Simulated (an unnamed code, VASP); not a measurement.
# Al2O3 (Corundum): VASP beside the unnamed code

One calculation is typed for both programs; each brings its own data sets. How far apart do they land? The cell is taken from a series of runs on this material, whose earlier steps may have relaxed, scaled, displaced or heated it; both programs get it as it stands.

Main program and level: unnamed code; plane waves, with VASP 6.6.1 beside it; HSE06.

## (1) The starting structure

The structure is trigonal, space group R-3c (No. 167). The conventional cell has a = 4.808 Å, b = 4.808 Å, c = 13.126 Å, α = 90.00°, β = 90.00°, γ = 120.00°. Nearest to Al lie 6 O at 1.87 to 1.99 Å. Nearest to O lie 4 Al at 1.87 to 1.99 Å. Farther neighbours and most contacts between anions are not listed.

Coordinates:

```
Al O
1.0
     2.40405    1.38798    4.37519
    -2.40405    1.38798    4.37519
     0.00000   -2.77596    4.37519
Al O
4 6
Direct
  0.35212 0.35212 0.35212
  0.14788 0.14788 0.14788
  0.64788 0.64788 0.64788
  0.85212 0.85212 0.85212
  0.55621 0.94379 0.25000
  0.25000 0.55621 0.94379
  0.94379 0.25000 0.55621
  0.44379 0.05621 0.75000
  0.75000 0.44379 0.05621
  0.05621 0.75000 0.44379
```

## (2) VASP: single point, HSE06

A single point takes one fixed geometry, so differences don't come from the geometry; what else differs is listed under the comparison.

Lines of VASP's logs that name or quote its potential files are left out.

The run reads the wave functions of an earlier VASP run, which isn't shown here.

File INCAR:

```
SYSTEM = Al2O3
PREC = Accurate
ENCUT = 520
EDIFF = 1E-06
NELM = 100
ISMEAR = 0
SIGMA = 0.01
LREAL = .FALSE.
ALGO = Normal
LHFCALC = .TRUE.
AEXX = 0.25
GGA = PE
HFSCREEN = 0.208
LASPH = .TRUE.
NBANDS = 34
PRECFOCK = Fast
LORBIT = 11
LWAVE = .FALSE.
LCHARG = .FALSE.
KPAR = 8
ISIF = 2
```

File POSCAR:

```
Al2O3
1.0
    2.4040525000      1.3879803580      4.3751853334
   -2.4040525000      1.3879803580      4.3751853334
    0.0000000000     -2.7759607161      4.3751853334
Al O
4 6
Direct
    0.3521230188      0.3521230188      0.3521230188
    0.1478769812      0.1478769812      0.1478769812
    0.6478769812      0.6478769812      0.6478769812
    0.8521230188      0.8521230188      0.8521230188
    0.5562108496      0.9437891504      0.2500000000
    0.2500000000      0.5562108496      0.9437891504
    0.9437891504      0.2500000000      0.5562108496
    0.4437891504      0.0562108496      0.7500000000
    0.7500000000      0.4437891504      0.0562108496
    0.0562108496      0.7500000000      0.4437891504
```

File KPOINTS:

```
Automatic mesh
0
Gamma
4 4 4
0 0 0
```

Potentials, in the order of the species: Al and O (PBE family, release 64).

On the command line:

```console
$ mpirun -np 8 vasp_std
```

Numbers of over 12 decimals in the logs are rounded to 6 here.

The program printed:

```text
[banner, memory and clock lines left out]
running    8 mpi-ranks, on    1 nodes
 distrk:  each k-point on    1 cores,    8 groups
 distr:  one band on    1 cores,    1 groups

 POSCAR found type information on POSCAR AlO
 POSCAR found :  2 types and      10 ions
|                                                                             |
|           W    W    AA    RRRRR   N    N  II  N    N   GGGG   !!!           |
|           W    W   A  A   R    R  NN   N  II  NN   N  G    G  !!!           |
|           W    W  A    A  R    R  N N  N  II  N N  N  G       !!!           |
|           W WW W  AAAAAA  RRRRR   N  N N  II  N  N N  G  GGG   !            |
|           WW  WW  A    A  R   R   N   NN  II  N   NN  G    G                |
|           W    W  A    A  R    R  N    N  II  N    N   GGGG   !!!           |
|                                                                             |
|     For optimal performance we recommend to set                             |
|       NCORE = 2 up to number-of-cores-per-socket                            |
|     NCORE specifies how many cores store one orbital (NPAR=cpu/NCORE).      |
|     This setting can greatly improve the performance of VASP for DFT.       |
|     The default, NCORE=1 might be grossly inefficient on modern             |
|     multi-core architectures or massively parallel machines. Do your        |
|     Unfortunately you need to use the default for GW and RPA                |
|     calculations (for HF NCORE is supported but not extensively tested      |
|     yet).                                                                   |
|                                                                             |

 LDA part: xc-table for (Slater+PW92), standard interpolation
 found WAVECAR, reading the header
 POSCAR, INCAR and KPOINTS ok, starting setup
 FFT: planning ... GRIDC
 FFT: planning ... GRID_SOFT
 FFT: planning ... GRID
 reading WAVECAR
 the WAVECAR file was read successfully
 initial charge from wavefunction
 entering main loop
       N       E                     dE             d eps       ncg     rms          rms(c)
DAV:   1    -0.901819774455E+02   -0.90182E+02   -0.20857E+00  1138   0.790E+00    0.140E+01
DAV:   2    -0.901967411478E+02   -0.14764E-01   -0.54417E-02  1112   0.126E+00    0.997E+00
DAV:   3    -0.901928112084E+02    0.39299E-02   -0.29372E-03  1092   0.296E-01    0.631E+00
DAV:   4    -0.901916672916E+02    0.11439E-02   -0.69262E-04  1102   0.139E-01    0.378E+00
DAV:   5    -0.901912824822E+02    0.38481E-03   -0.11771E-04  1092   0.725E-02    0.224E+00
DAV:   6    -0.901911497020E+02    0.13278E-03   -0.46974E-05  1086   0.504E-02    0.130E+00
DAV:   7    -0.901911076097E+02    0.42092E-04   -0.15640E-05  1084   0.286E-02    0.755E-01
DAV:   8    -0.901910939060E+02    0.13704E-04   -0.50304E-06  1086   0.153E-02    0.436E-01
DAV:   9    -0.901910893600E+02    0.45460E-05   -0.16951E-06   766   0.895E-03    0.255E-01
DAV:  10    -0.901910883071E+02    0.10529E-05   -0.82994E-07   624   0.666E-03    0.147E-01
DAV:  11    -0.901910881015E+02    0.20565E-06   -0.25277E-07   536   0.360E-03
   1 F= -.90191088E+02 E0= -.90191088E+02  d E =-.599775E-87
```

OUTCAR, selected parts (step 2):

```text
ion  position               nearest neighbor table
   1  0.352  0.352  0.352-  10 1.87   9 1.87   8 1.87   5 1.99   7 1.99   6 1.99   2 2.68   3 2.82
                             3 2.82   3 2.82   2 3.25   2 3.25   2 3.25
   2  0.148  0.148  0.148-   9 1.87  10 1.87   8 1.87   5 1.99   6 1.99   7 1.99   1 2.68   4 2.82
                             4 2.82   4 2.82   1 3.25   1 3.25   1 3.25
   3  0.648  0.648  0.648-   7 1.87   6 1.87   5 1.87   8 1.99  10 1.99   9 1.99   4 2.68   1 2.82
                             1 2.82   1 2.82   4 3.25   4 3.25   4 3.25
   4  0.852  0.852  0.852-   6 1.87   7 1.87   5 1.87   8 1.99   9 1.99  10 1.99   3 2.68   2 2.82
                             2 2.82   2 2.82   3 3.25   3 3.25   3 3.25
   5  0.556  0.944  0.250-   3 1.87   4 1.87   1 1.99   2 1.99
   6  0.250  0.556  0.944-   4 1.87   3 1.87   2 1.99   1 1.99
   7  0.944  0.250  0.556-   3 1.87   4 1.87   1 1.99   2 1.99
   8  0.444  0.056  0.750-   1 1.87   2 1.87   3 1.99   4 1.99
   9  0.750  0.444  0.056-   2 1.87   1 1.87   4 1.99   3 1.99
  10  0.056  0.750  0.444-   1 1.87   2 1.87   3 1.99   4 1.99

  LATTYP: Found a trigonal (rhomboedric) cell.
 ALAT       =     5.1815253158
 COS(alpha) =     0.5694707703

 Subroutine GETGRP returns: Found 12 space group operations
 (whereof  6 operations were pure point group operations)

The static configuration has the point symmetry S_6 .
 The point group associated with its full space group is D_3d.

 Found     13 irreducible k-points:

   k-points           NKPTS =     13   k-points in BZ     NKDIM =     64   number of bands    NBANDS=     34

   dimension x,y,z NGX =    40 NGY =   40 NGZ =   40
   dimension x,y,z NGXF=    80 NGYF=   80 NGZF=   80

   ENCUT  =  520.0 eV  38.22 Ry    6.18 a.u.   9.63  9.63  9.63*2*pi/ulx,y,z

   NELECT =      48.0000    total number of electrons

 k-points in reciprocal lattice and weights: Automatic mesh
   0.00000000  0.00000000  0.00000000       0.016
   0.25000000  0.00000000 -0.00000000       0.094
   0.50000000  0.00000000 -0.00000000       0.047
   0.25000000  0.25000000  0.00000000       0.094
   0.50000000  0.25000000 -0.00000000       0.188
  -0.25000000  0.25000000  0.00000000       0.094
   0.50000000  0.50000000  0.00000000       0.047
   0.25000000  0.25000000  0.25000000       0.031
   0.50000000  0.25000000  0.25000000       0.094
  -0.25000000  0.25000000  0.25000000       0.094
   0.50000000  0.50000000  0.25000000       0.094
  -0.25000000  0.50000000  0.25000000       0.094
   0.50000000  0.50000000  0.50000000       0.016

  exchange ACFDT corr.  =         0.00000000  see jH, gK, PRB 81, 115126

 average (electrostatic) potential at core
       1 -68.0745       2 -68.0745       3 -68.0745       4 -68.0745       5 -61.2380
       6 -61.2380       7 -61.2380       8 -61.2380       9 -61.2380      10 -61.2380

 E-fermi :   4.6693

 k-point     1 :       0.0000    0.0000    0.0000
  band No.  band energies     occupation
    ...
     20       3.9791      2.00000
     21       3.9791      2.00000
     22       4.4880      2.00000
     23       4.4880      2.00000
     24       4.5309      2.00000
     25      12.1942      0.00000
     26      15.3122      0.00000
     27      16.9364      0.00000
     28      17.8058      0.00000
     29      17.8058      0.00000
    ...

 k-point     2 :       0.2500    0.0000   -0.0000
  band No.  band energies     occupation
    ...
     20       3.2130      2.00000
     21       3.7079      2.00000
     22       4.0459      2.00000
     23       4.3681      2.00000
     24       4.4106      2.00000
     25      13.5052      0.00000
     26      16.2310      0.00000
     27      16.3518      0.00000
     28      17.0507      0.00000
     29      17.2068      0.00000
    ...

 k-point     3 :       0.5000    0.0000   -0.0000
  band No.  band energies     occupation
    ...
     20       3.1911      2.00000
     21       3.5593      2.00000
     22       3.5593      2.00000
     23       4.2290      2.00000
     24       4.2290      2.00000
     25      15.6514      0.00000
     26      15.6514      0.00000
     27      15.8107      0.00000
     28      15.8107      0.00000
     29      18.1290      0.00000
    ...

  Total       -4.5727709     -4.5727709     -4.3032236      0.0000000      0.0000000      0.0000000
  in kB      -83.6401974    -83.6401974    -78.7099299      0.0000000      0.0000000      0.0000000
  external PRESSURE =     -81.9967749 kB  Pullay stress =       0.0000000 kB

  energy-cutoff  :      520.00
  volume of cell :       87.59
      direct lattice vectors                 reciprocal lattice vectors
     2.404052500  1.387980358  4.375185333     0.207982147  0.120078548  0.076187249
    -2.404052500  1.387980358  4.375185333    -0.207982147  0.120078548  0.076187249
     0.000000000 -2.775960716  4.375185333     0.000000000 -0.240157097  0.076187249

 POSITION                                       TOTAL-FORCE (eV/Angst)
 -----------------------------------------------------------------------------------
      0.00000     -0.00000      4.62181        -0.000000      0.000000     -0.026547
      0.00000     -0.00000      1.94097        -0.000000     -0.000000      0.026547
      0.00000     -0.00000      8.50375        -0.000000     -0.000000      0.026547
      0.00000     -0.00000     11.18459        -0.000000      0.000000     -0.026547
     -0.93176      1.38798      7.65657        -0.039654     -0.000000     -0.000000
     -0.73615     -1.50092      7.65657         0.019827     -0.034342     -0.000000
      1.66791      0.11294      7.65657         0.019827      0.034342     -0.000000
      0.93176     -1.38798      5.46898         0.039654      0.000000     -0.000000
      0.73615      1.50092      5.46898        -0.019827      0.034342     -0.000000
     -1.66791     -0.11294      5.46898        -0.019827     -0.034342     -0.000000
 -----------------------------------------------------------------------------------
    total drift:                                0.000000     -0.000000      0.000000

  FREE ENERGIE OF THE ION-ELECTRON SYSTEM (eV)
  ---------------------------------------------------
  free  energy   TOTEN  =       -90.1910881015 eV

  energy  without entropy=      -90.1910881015  energy(sigma->0) =      -90.19108810

 total charge
# of ion       s       p       d       tot
------------------------------------------
    1        0.342   0.393   0.000   0.735
    2        0.342   0.393   0.000   0.735
    3        0.342   0.393   0.000   0.735
    4        0.342   0.393   0.000   0.735
    5        1.551   3.649   0.000   5.200
    6        1.551   3.649   0.000   5.200
    7        1.551   3.649   0.000   5.200
    8        1.551   3.649   0.000   5.200
    9        1.551   3.649   0.000   5.200
   10        1.551   3.649   0.000   5.200
--------------------------------------------------
tot         10.676  23.464   0.000  34.140

[... 3 further parts left out ...]
```

The run ends at a pressure of -8.20 GPa, with forces up to 0.040 eV/Å.

[end of part 1 of 2]

[Lines on the potential files, build, host, timing and source positions are cut from VASP's logs without a mark.]

[Logs are printed without paths, hosts, clocks, repeated set-up lines and the standing remarks that a program may print on its own settings, such as how far it seeks lower states.]

[Hosts, paths, dates, database ids (printed as entryN), source tags and the programs' standing remarks are cut or masked in the printed files.]

[VASP runs that did not converge can be left out without a line of their own.]
